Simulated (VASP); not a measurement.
# HfAu2 (I4/mmm) in VASP: a series of runs, part 2 of 3

VASP 6.6.1. The steps go on from the part before.

## Step 3: Single point, PBEsol (biaxial strain in the a-b plane: -4.0 %, then relaxed in part)

INCAR

```
PREC = Accurate
ENCUT = 520
EDIFF = 1E-6
ISMEAR = 0
SIGMA = 0.1
LREAL = False
LASPH = True
NELM = 100
ALGO = Normal
ISIF = 2
LWAVE = False
LCHARG = False
GGA = PS
NBANDS = 41
```

KPOINTS

```
Automatic mesh
0
Gamma
  10 10 4
```

POSCAR

```
HfAu2
1.0
    3.3840055444      0.0000000000      0.0000000000
    0.0000000000      3.3840055444      0.0000000000
    0.0000000000      0.0000000000      9.0977149794
Hf Au
2 4
Direct
    0.0000000000      0.0000000000      0.0000000000
    0.5000000000      0.5000000000      0.5000000000
    0.5000000000      0.5000000000      0.1684212037
    0.0000000000      0.0000000000      0.3315787963
    0.0000000000      0.0000000000      0.6684212037
    0.5000000000      0.5000000000      0.8315787963
```

Potentials or basis: VASP PAW PBE potentials, release 64 (Hf_pv, Au).

The run is started by

```
$ cat potpaw_PBE.64/Hf_pv/POTCAR potpaw_PBE.64/Au/POTCAR > POTCAR
$ mpirun -np 1 vasp_std > vasp.out
```

OUTCAR:

```text
PREC = Accurate
   ENCUT = 520
   EDIFF = 1E-6
   ISMEAR = 0
   LREAL = False
   LASPH = True
   NELM = 100
   ISIF = 2
   GGA = PS

 ion  position               nearest neighbor table
   1  0.000  0.000  0.000-   3 2.84   6 2.84   3 2.84   6 2.84   3 2.84   6 2.84   3 2.84   6 2.84
                             5 3.02   4 3.02
   2  0.500  0.500  0.500-   4 2.84   5 2.84   4 2.84   5 2.84   4 2.84   5 2.84   4 2.84   5 2.84
                             3 3.02   6 3.02
   3  0.500  0.500  0.168-   4 2.82   4 2.82   4 2.82   4 2.82   1 2.84   1 2.84   1 2.84   1 2.84
                             2 3.02   6 3.06
   4  0.000  0.000  0.332-   3 2.82   3 2.82   3 2.82   3 2.82   2 2.84   2 2.84   2 2.84   2 2.84
                             1 3.02   5 3.06
   5  0.000  0.000  0.668-   6 2.82   6 2.82   6 2.82   6 2.82   2 2.84   2 2.84   2 2.84   2 2.84
                             1 3.02   4 3.06
   6  0.500  0.500  0.832-   5 2.82   5 2.82   5 2.82   5 2.82   1 2.84   1 2.84   1 2.84   1 2.84
                             2 3.02   3 3.06

  LATTYP: Found a simple tetragonal cell.
 ALAT       =     3.3840055444
 C/A-ratio  =     2.6884456482

  Lattice vectors:

 A1 = (   3.3840055444,   0.0000000000,   0.0000000000)
 A2 = (   0.0000000000,   3.3840055444,   0.0000000000)
 A3 = (   0.0000000000,   0.0000000000,   9.0977149794)

Analysis of symmetry for initial positions (statically):
=====================================================================
 Subroutine PRICEL returns following result:

  LATTYP: Found a body centered tetragonal cell.
 ALAT       =     3.3840055444
 C/A-ratio  =     2.6884456482

  Lattice vectors:

 A1 = (  -1.6920027722,   1.6920027722,   4.5488574897)
 A2 = (   1.6920027722,  -1.6920027722,   4.5488574897)
 A3 = (   1.6920027722,   1.6920027722,  -4.5488574897)

   2 primitive cells build up your supercell.

 Routine SETGRP: Setting up the symmetry group for a
 simple tetragonal supercell.

 Subroutine GETGRP returns: Found 16 space group operations
 (whereof 16 operations were pure point group operations)
 out of a pool of 16 trial point group operations.

The static configuration has the point symmetry D_4h.

Analysis of symmetry for dynamics (positions and initial velocities):
=====================================================================
 Subroutine PRICEL returns following result:

  LATTYP: Found a body centered tetragonal cell.
 ALAT       =     3.3840055444
 C/A-ratio  =     2.6884456482

  Lattice vectors:

 A1 = (  -1.6920027722,   1.6920027722,   4.5488574897)
 A2 = (   1.6920027722,  -1.6920027722,   4.5488574897)
 A3 = (   1.6920027722,   1.6920027722,  -4.5488574897)

   2 primitive cells build up your supercell.

 Routine SETGRP: Setting up the symmetry group for a
 simple tetragonal supercell.

 Subroutine GETGRP returns: Found 16 space group operations
 (whereof 16 operations were pure point group operations)
 out of a pool of 16 trial point group operations.

The dynamic configuration has the point symmetry D_4h.

 Subroutine INISYM returns: Found 16 space group operations
 (whereof 16 operations are pure point group operations),
 and found     2 'primitive' translations

----------------------------------------------------------------------------------------

                                     Primitive cell
[... 53 lines left out ...]
  0.300000  0.000000  0.000000      4.000000
  0.400000  0.000000  0.000000      4.000000
  0.500000  0.000000  0.000000      2.000000
[... 16 lines left out ...]
  0.100000  0.000000  0.250000      8.000000
  0.200000  0.000000  0.250000      8.000000
 [... further k-points ...]
   k-points           NKPTS =     63   k-points in BZ     NKDIM =     63   number of bands    NBANDS=     41
   number of dos      NEDOS =    301   number of ions     NIONS =      6
   total plane-waves  NPLWV =  54880
   dimension x,y,z NGX =    28 NGY =   28 NGZ =   70
   dimension x,y,z NGXF=    56 NGYF=   56 NGZF=  140
   ions per type =               2   4
   NGX,Y,Z   is equivalent  to a cutoff of  13.76, 13.76, 12.79 a.u.
   NGXF,Y,Z  is equivalent  to a cutoff of  27.51, 27.51, 25.58 a.u.
 SYSTEM =  unknown system
   PREC   = accura    normal or accurate (medium, high low for compatibility)
   ISTART =      0    job   : 0-new  1-cont  2-samecut
   ICHARG =      2    charge: 1-file 2-atom 10-const
   ISPIN  =      1    spin polarized calculation?
   LNONCOLLINEAR =      F non collinear calculations
   LSORBIT =      F    spin-orbit coupling
   LASPH  =      T    aspherical Exc in radial PAW
   ENCUT  =  520.0 eV  38.22 Ry    6.18 a.u.   6.29  6.29 16.92*2*pi/ulx,y,z
   NELM   =    100;   NELMIN=  2; NELMDL= -5     # of ELM steps
   EDIFF  = 0.1E-05   stopping-criterion for ELM
   LREAL  =      F    real-space projection
   EDIFFG = 0.1E-04   stopping-criterion for IOM
   NSW    =      0    number of steps for IOM
   IBRION =     -1    ionic relax: 0-MD 1-quasi-New 2-CG
   NFREE  =      0    steps in history (QN), initial steepest desc. (CG)
   ISIF   =      2    stress and relaxation
   ISYM   =      2    0-nonsym 1-usesym 2-fastsym
   POTIM  = 0.5000    time-step for ionic-motion
   TEBEG  =    0.0;   TEEND  =   0.0 temperature during run
   PSTRESS=    0.0 pullay stress
   NELECT =      64.0000    total number of electrons
   NUPDOWN=      -1.0000    fix difference up-down
   EMIN   =  10.00;   EMAX   =-10.00  energy-range for DOS
   EFERMI =   0.00;   METHOD = LEGACY
   ISMEAR =     0;   SIGMA  =   0.10  broadening in eV -4-tet -1-fermi 0-gaus
   EFERMI_NEDOS =   21; number of points for ismear=-14 and -15
   IALGO  =     38    algorithm
   IMIX   =      4    mixing-type and parameters
     AMIX     =   0.40;   BMIX     =  1.00
     AMIX_MAG =   1.60;   BMIX_MAG =  1.00
  volume/ion in A,a.u.               =      17.36       117.18
  Fermi-wavevector in a.u.,A,eV,Ry     =   1.391671  2.629877 26.351070  1.936749
  Thomas-Fermi vector in A             =   2.515488
   LORBIT       =      0    0 simple, 1 ext, 2 COOP (PROOUT), +10 PAW based schemes
   GGA     = PS    functional components
   LHFCALC =     F    Hartree Fock is set to
   AEXX    =    0.0000 exact exchange contribution
   IVDW    =     0    specifies the selected vdW correction
   LEPSILON=     F    determine dielectric tensor
   LRPA    =     F    only Hartree local field effects (RPA)
 non-spin polarized calculation
 Gauss-broadening in eV      SIGMA  =   0.10
  energy-cutoff  :      520.00
  volume of cell :      104.18
 maximum number of plane-waves:      2836
 NGX is ok and might be reduce to    28
   NGX = 13   NGY = 13   NGZ = 33

 number of electron      64.0000007 magnetization

 Free energy of the ion-electron system (eV)
  ---------------------------------------------------
  ext. energy  EPLUGINS =         0.00000000
  ---------------------------------------------------
  free energy    TOTEN  =       -40.19675877 eV

  energy without entropy =      -40.17839866  energy(sigma->0) =      -40.18757872

 E-fermi :   9.2676     XC(G=0): -12.7542

 val. band max:        9.2594070034   @ k =   0.5000   0.0000   0.2500
 cond. band min:       9.2743230379   @ k =   0.3000   0.3000   0.0000
 fundamental gap:      0.0149160345
 Fermi energy:         9.2675622039

 k-point     1 :       0.0000    0.0000    0.0000
  band No.  band energies     occupation
      1     -22.2720      2.00000
      2     -22.2613      2.00000
      3     -22.0641      2.00000
      4     -22.0641      2.00000
      5     -22.0628      2.00000
      6     -22.0628      2.00000
[... 1045 lines left out ...]
     40      12.4491      0.00000
     41      13.0775      0.00000

 [... further k-points ...]

------------------------ aborting loop because EDIFF is reached ----------------------------------------

  FORCE on cell =-STRESS in cart. coord.  units (eV):
  Direction    XX          YY          ZZ          XY          YZ          ZX
  --------------------------------------------------------------------------------------
  -------------------------------------------------------------------------------------
  Total        5.3902768      5.3902768     -0.6697912      0.0000000      0.0000000      0.0000000
  in kB       82.8947812     82.8947812    -10.3004348      0.0000000      0.0000000      0.0000000
  external PRESSURE =      51.8297092 kB  Pullay stress =       0.0000000 kB

 VOLUME and BASIS-vectors are now :
 -----------------------------------------------------------------------------
  energy-cutoff  :      520.00
  volume of cell :      104.18
      direct lattice vectors                 reciprocal lattice vectors
     3.384005544  0.000000000  0.000000000     0.295507790  0.000000000  0.000000000
     0.000000000  3.384005544  0.000000000     0.000000000  0.295507790  0.000000000
     0.000000000  0.000000000  9.097714979     0.000000000  0.000000000  0.109917710

 POSITION                                       TOTAL-FORCE (eV/Angst)
 -----------------------------------------------------------------------------------
      0.00000      0.00000      0.00000        -0.000000     -0.000000      0.000000
      1.69200      1.69200      4.54886         0.000000     -0.000000      0.000000
      1.69200      1.69200      1.53225         0.000000     -0.000000     -0.040523
      0.00000      0.00000      3.01661        -0.000000      0.000000      0.040523
      0.00000      0.00000      6.08111        -0.000000      0.000000     -0.040523
      1.69200      1.69200      7.56547        -0.000000      0.000000      0.040523
 -----------------------------------------------------------------------------------
    total drift:                                0.000000      0.000000      0.000000

  FREE ENERGIE OF THE ION-ELECTRON SYSTEM (eV)
  ---------------------------------------------------
  free  energy   TOTEN  =       -40.1967587736 eV

  energy  without entropy=      -40.1783986611  energy(sigma->0) =      -40.18757872
```

Wall time 2.5 min (1 thread of AMD EPYC 9R45 (Zen 5), shared host); peak memory 0.33 GiB.

Results:

* Free energy: -40.1968 eV
* Pressure: 5.2 GPa
* Largest force: 0.041 eV/Å
* Band gap on the k mesh: zero (bands 32 and 33 overlap by 0.77 eV)

Forces in eV/Å, atoms in the order of the input:
```
Hf   0.000  0.000  0.000
Hf   0.000  0.000  0.000
Au   0.000  0.000 -0.041
Au   0.000  0.000  0.041
Au   0.000  0.000 -0.041
Au   0.000  0.000  0.041
```

Stress tensor (GPa, compression positive):
```
 8.29  0.00  0.00
 0.00  8.29  0.00
 0.00  0.00 -1.03
```

Levels at points of the mesh, in eV from the Fermi level:
```
           k point  band 30  band 31  band 32  band 33  band 34  band 35
(0.00, 0.00, 0.00)    -2.15    -0.33     0.02     0.56     0.78     0.78
(0.50, 0.00, 0.00)    -3.09    -1.97    -1.97     0.27     0.27     0.67
(0.50, 0.50, 0.00)    -2.74    -1.37    -1.37     1.22     1.22     1.48
(0.00, 0.00, 0.50)    -3.27    -0.15    -0.15     1.43     1.43     1.43
(0.50, 0.00, 0.50)    -2.96    -0.67    -0.67    -0.65    -0.65     0.70
(0.50, 0.50, 0.50)    -2.20    -2.20    -2.20     0.64     0.64     2.87
```

Caveat: the cell differs from its parent crystal (biaxial strain in the a-b plane: -4.0 %, then relaxed in part); the cell stands under pressure; the PAW data sets were made with another functional, which shifts forces and pressure a little; spin-orbit coupling is left out, which moves the levels of the heavy elements.

## Step 4: Single point, PBEsol (biaxial strain in the a-b plane: -4.0 %)

INCAR

```
PREC = Accurate ; ENCUT = 520
EDIFF = 1E-6 ; ISMEAR = 0
SIGMA = 0.1 ; LREAL = False
LASPH = True ; NELM = 100
ALGO = Normal ; ISIF = 2
LWAVE = False ; LCHARG = False
GGA = PS ; NBANDS = 41
```

KPOINTS is that of step 3.

POSCAR

```
HfAu2
1.0
    3.3840055444      0.0000000000      0.0000000000
    0.0000000000      3.3840055444      0.0000000000
    0.0000000000      0.0000000000      8.8787232542
Hf Au
2 4
Direct
    0.0000000000      0.0000000000      0.0000000000
    0.5000000000      0.5000000000      0.5000000000
    0.5000000000      0.5000000000      0.1682711439
    0.0000000000      0.0000000000      0.3317288561
    0.0000000000      0.0000000000      0.6682711439
    0.5000000000      0.5000000000      0.8317288561
```

Potentials or basis: VASP PAW PBE potentials, release 64 (Hf_pv, Au).

The run is started by

```
$ cat potpaw_PBE.64/Hf_pv/POTCAR potpaw_PBE.64/Au/POTCAR > POTCAR
$ mpirun -np 1 vasp_std > vasp.out
```

OUTCAR:

```text
PREC = Accurate
   ENCUT = 520
   EDIFF = 1E-6
   ISMEAR = 0
   LREAL = False
   LASPH = True
   NELM = 100
   ISIF = 2
   GGA = PS

 ion  position               nearest neighbor table
   1  0.000  0.000  0.000-   3 2.82   6 2.82   3 2.82   6 2.82   3 2.82   6 2.82   3 2.82   6 2.82
                             5 2.95   4 2.95
   2  0.500  0.500  0.500-   4 2.82   5 2.82   4 2.82   5 2.82   4 2.82   5 2.82   4 2.82   5 2.82
                             3 2.95   6 2.95
   3  0.500  0.500  0.168-   4 2.80   4 2.80   4 2.80   4 2.80   1 2.82   1 2.82   1 2.82   1 2.82
                             2 2.95   6 2.99
   4  0.000  0.000  0.332-   3 2.80   3 2.80   3 2.80   3 2.80   2 2.82   2 2.82   2 2.82   2 2.82
                             1 2.95   5 2.99
   5  0.000  0.000  0.668-   6 2.80   6 2.80   6 2.80   6 2.80   2 2.82   2 2.82   2 2.82   2 2.82
                             1 2.95   4 2.99
   6  0.500  0.500  0.832-   5 2.80   5 2.80   5 2.80   5 2.80   1 2.82   1 2.82   1 2.82   1 2.82
                             2 2.95   3 2.99

  LATTYP: Found a simple tetragonal cell.
 ALAT       =     3.3840055444
 C/A-ratio  =     2.6237318875

  Lattice vectors:

 A1 = (   3.3840055444,   0.0000000000,   0.0000000000)
 A2 = (   0.0000000000,   3.3840055444,   0.0000000000)
[... 209 lines left out ...]
  band No.  band energies     occupation
      1     -21.8572      2.00000
      2     -21.8437      2.00000
      3     -21.6595      2.00000
      4     -21.6595      2.00000
      5     -21.6577      2.00000
      6     -21.6577      2.00000
[... 1045 lines left out ...]
     40      12.8620      0.00000
     41      13.5053      0.00000

 [... further k-points ...]

------------------------ aborting loop because EDIFF is reached ----------------------------------------

  FORCE on cell =-STRESS in cart. coord.  units (eV):
  Direction    XX          YY          ZZ          XY          YZ          ZX
  --------------------------------------------------------------------------------------
  -------------------------------------------------------------------------------------
  Total        8.2581577      8.2581577      2.9907890      0.0000000      0.0000000     -0.0000000
  in kB      130.1311011    130.1311011     47.1285097      0.0000000      0.0000000     -0.0000000
  external PRESSURE =     102.4635706 kB  Pullay stress =       0.0000000 kB

 VOLUME and BASIS-vectors are now :
 -----------------------------------------------------------------------------
  energy-cutoff  :      520.00
  volume of cell :      101.67
      direct lattice vectors                 reciprocal lattice vectors
     3.384005544  0.000000000  0.000000000     0.295507790  0.000000000  0.000000000
     0.000000000  3.384005544  0.000000000     0.000000000  0.295507790  0.000000000
     0.000000000  0.000000000  8.878723254     0.000000000  0.000000000  0.112628806

 POSITION                                       TOTAL-FORCE (eV/Angst)
 -----------------------------------------------------------------------------------
      0.00000      0.00000      0.00000        -0.000000     -0.000000     -0.000000
      1.69200      1.69200      4.43936        -0.000000      0.000000     -0.000000
      1.69200      1.69200      1.49403         0.000000      0.000000     -0.004671
      0.00000      0.00000      2.94533        -0.000000      0.000000      0.004671
      0.00000      0.00000      5.93339         0.000000     -0.000000     -0.004671
      1.69200      1.69200      7.38469        -0.000000     -0.000000      0.004671
 -----------------------------------------------------------------------------------
    total drift:                                0.000000      0.000000      0.000000

  FREE ENERGIE OF THE ION-ELECTRON SYSTEM (eV)
  ---------------------------------------------------
  free  energy   TOTEN  =       -40.1686250369 eV

  energy  without entropy=      -40.1526385837  energy(sigma->0) =      -40.16063181
```

stdout:

```text
POSCAR found type information on POSCAR HfAu
 POSCAR found :  2 types and       6 ions
 scaLAPACK will be used
 -----------------------------------------------------------------------------
|                                                                             |
|                                                                             |
|     You enforced a specific xc type in the INCAR file but a different       |
|     I HOPE YOU KNOW WHAT YOU ARE DOING!                                     |
|                                                                             |
 -----------------------------------------------------------------------------

 LDA part: xc-table for (Slater+PW92), standard interpolation
 POSCAR, INCAR and KPOINTS ok, starting setup
 FFT: planning ... GRIDC
 FFT: planning ... GRID_SOFT
 FFT: planning ... GRID
 WAVECAR not read
 entering main loop
```

Run time: 2.3 min. Hardware: 1 thread of AMD EPYC 9R45 (Zen 5), shared host; peak memory 0.33 GiB.

What came out:

```
Free energy            : -40.1686 eV
Pressure               : 10.2 GPa
Largest force          : 0.005 eV/Å
Band gap on the k mesh : zero (bands 32 and 33 overlap by 0.72 eV)
```

Forces in eV/Å, atoms in the order of the input:
```
Hf   0.000  0.000  0.000
Hf   0.000  0.000  0.000
Au   0.000  0.000 -0.005
Au   0.000  0.000  0.005
Au   0.000  0.000 -0.005
Au   0.000  0.000  0.005
```

Levels at points of the mesh, in eV from the Fermi level:
```
           k point  band 29  band 30  band 31  band 32  band 33  band 34  band 35  band 36
(0.00, 0.00, 0.00)    -3.72    -2.29    -0.31     0.05     0.64     0.64     0.88     2.61
(0.50, 0.00, 0.00)    -3.17    -3.17    -2.03    -2.03     0.28     0.28     0.84     0.84
(0.50, 0.50, 0.00)    -2.87    -2.87    -1.54    -1.54     1.21     1.21     1.36     1.36
(0.00, 0.00, 0.50)    -3.35    -3.35    -0.12    -0.12     1.31     1.31     1.31     1.31
(0.50, 0.00, 0.50)    -3.07    -3.07    -0.63    -0.63    -0.59    -0.59     0.83     0.83
(0.50, 0.50, 0.50)    -2.35    -2.35    -2.35    -2.35     0.49     0.49     2.92     2.92
```

Caveat: the cell differs from its parent crystal (biaxial strain in the a-b plane: -4.0 %); the cell stands under pressure; the PAW data sets were made with another functional, which shifts forces and pressure a little; spin-orbit coupling is left out, which moves the levels of the heavy elements.

(Part 2 of 3 ends here.)
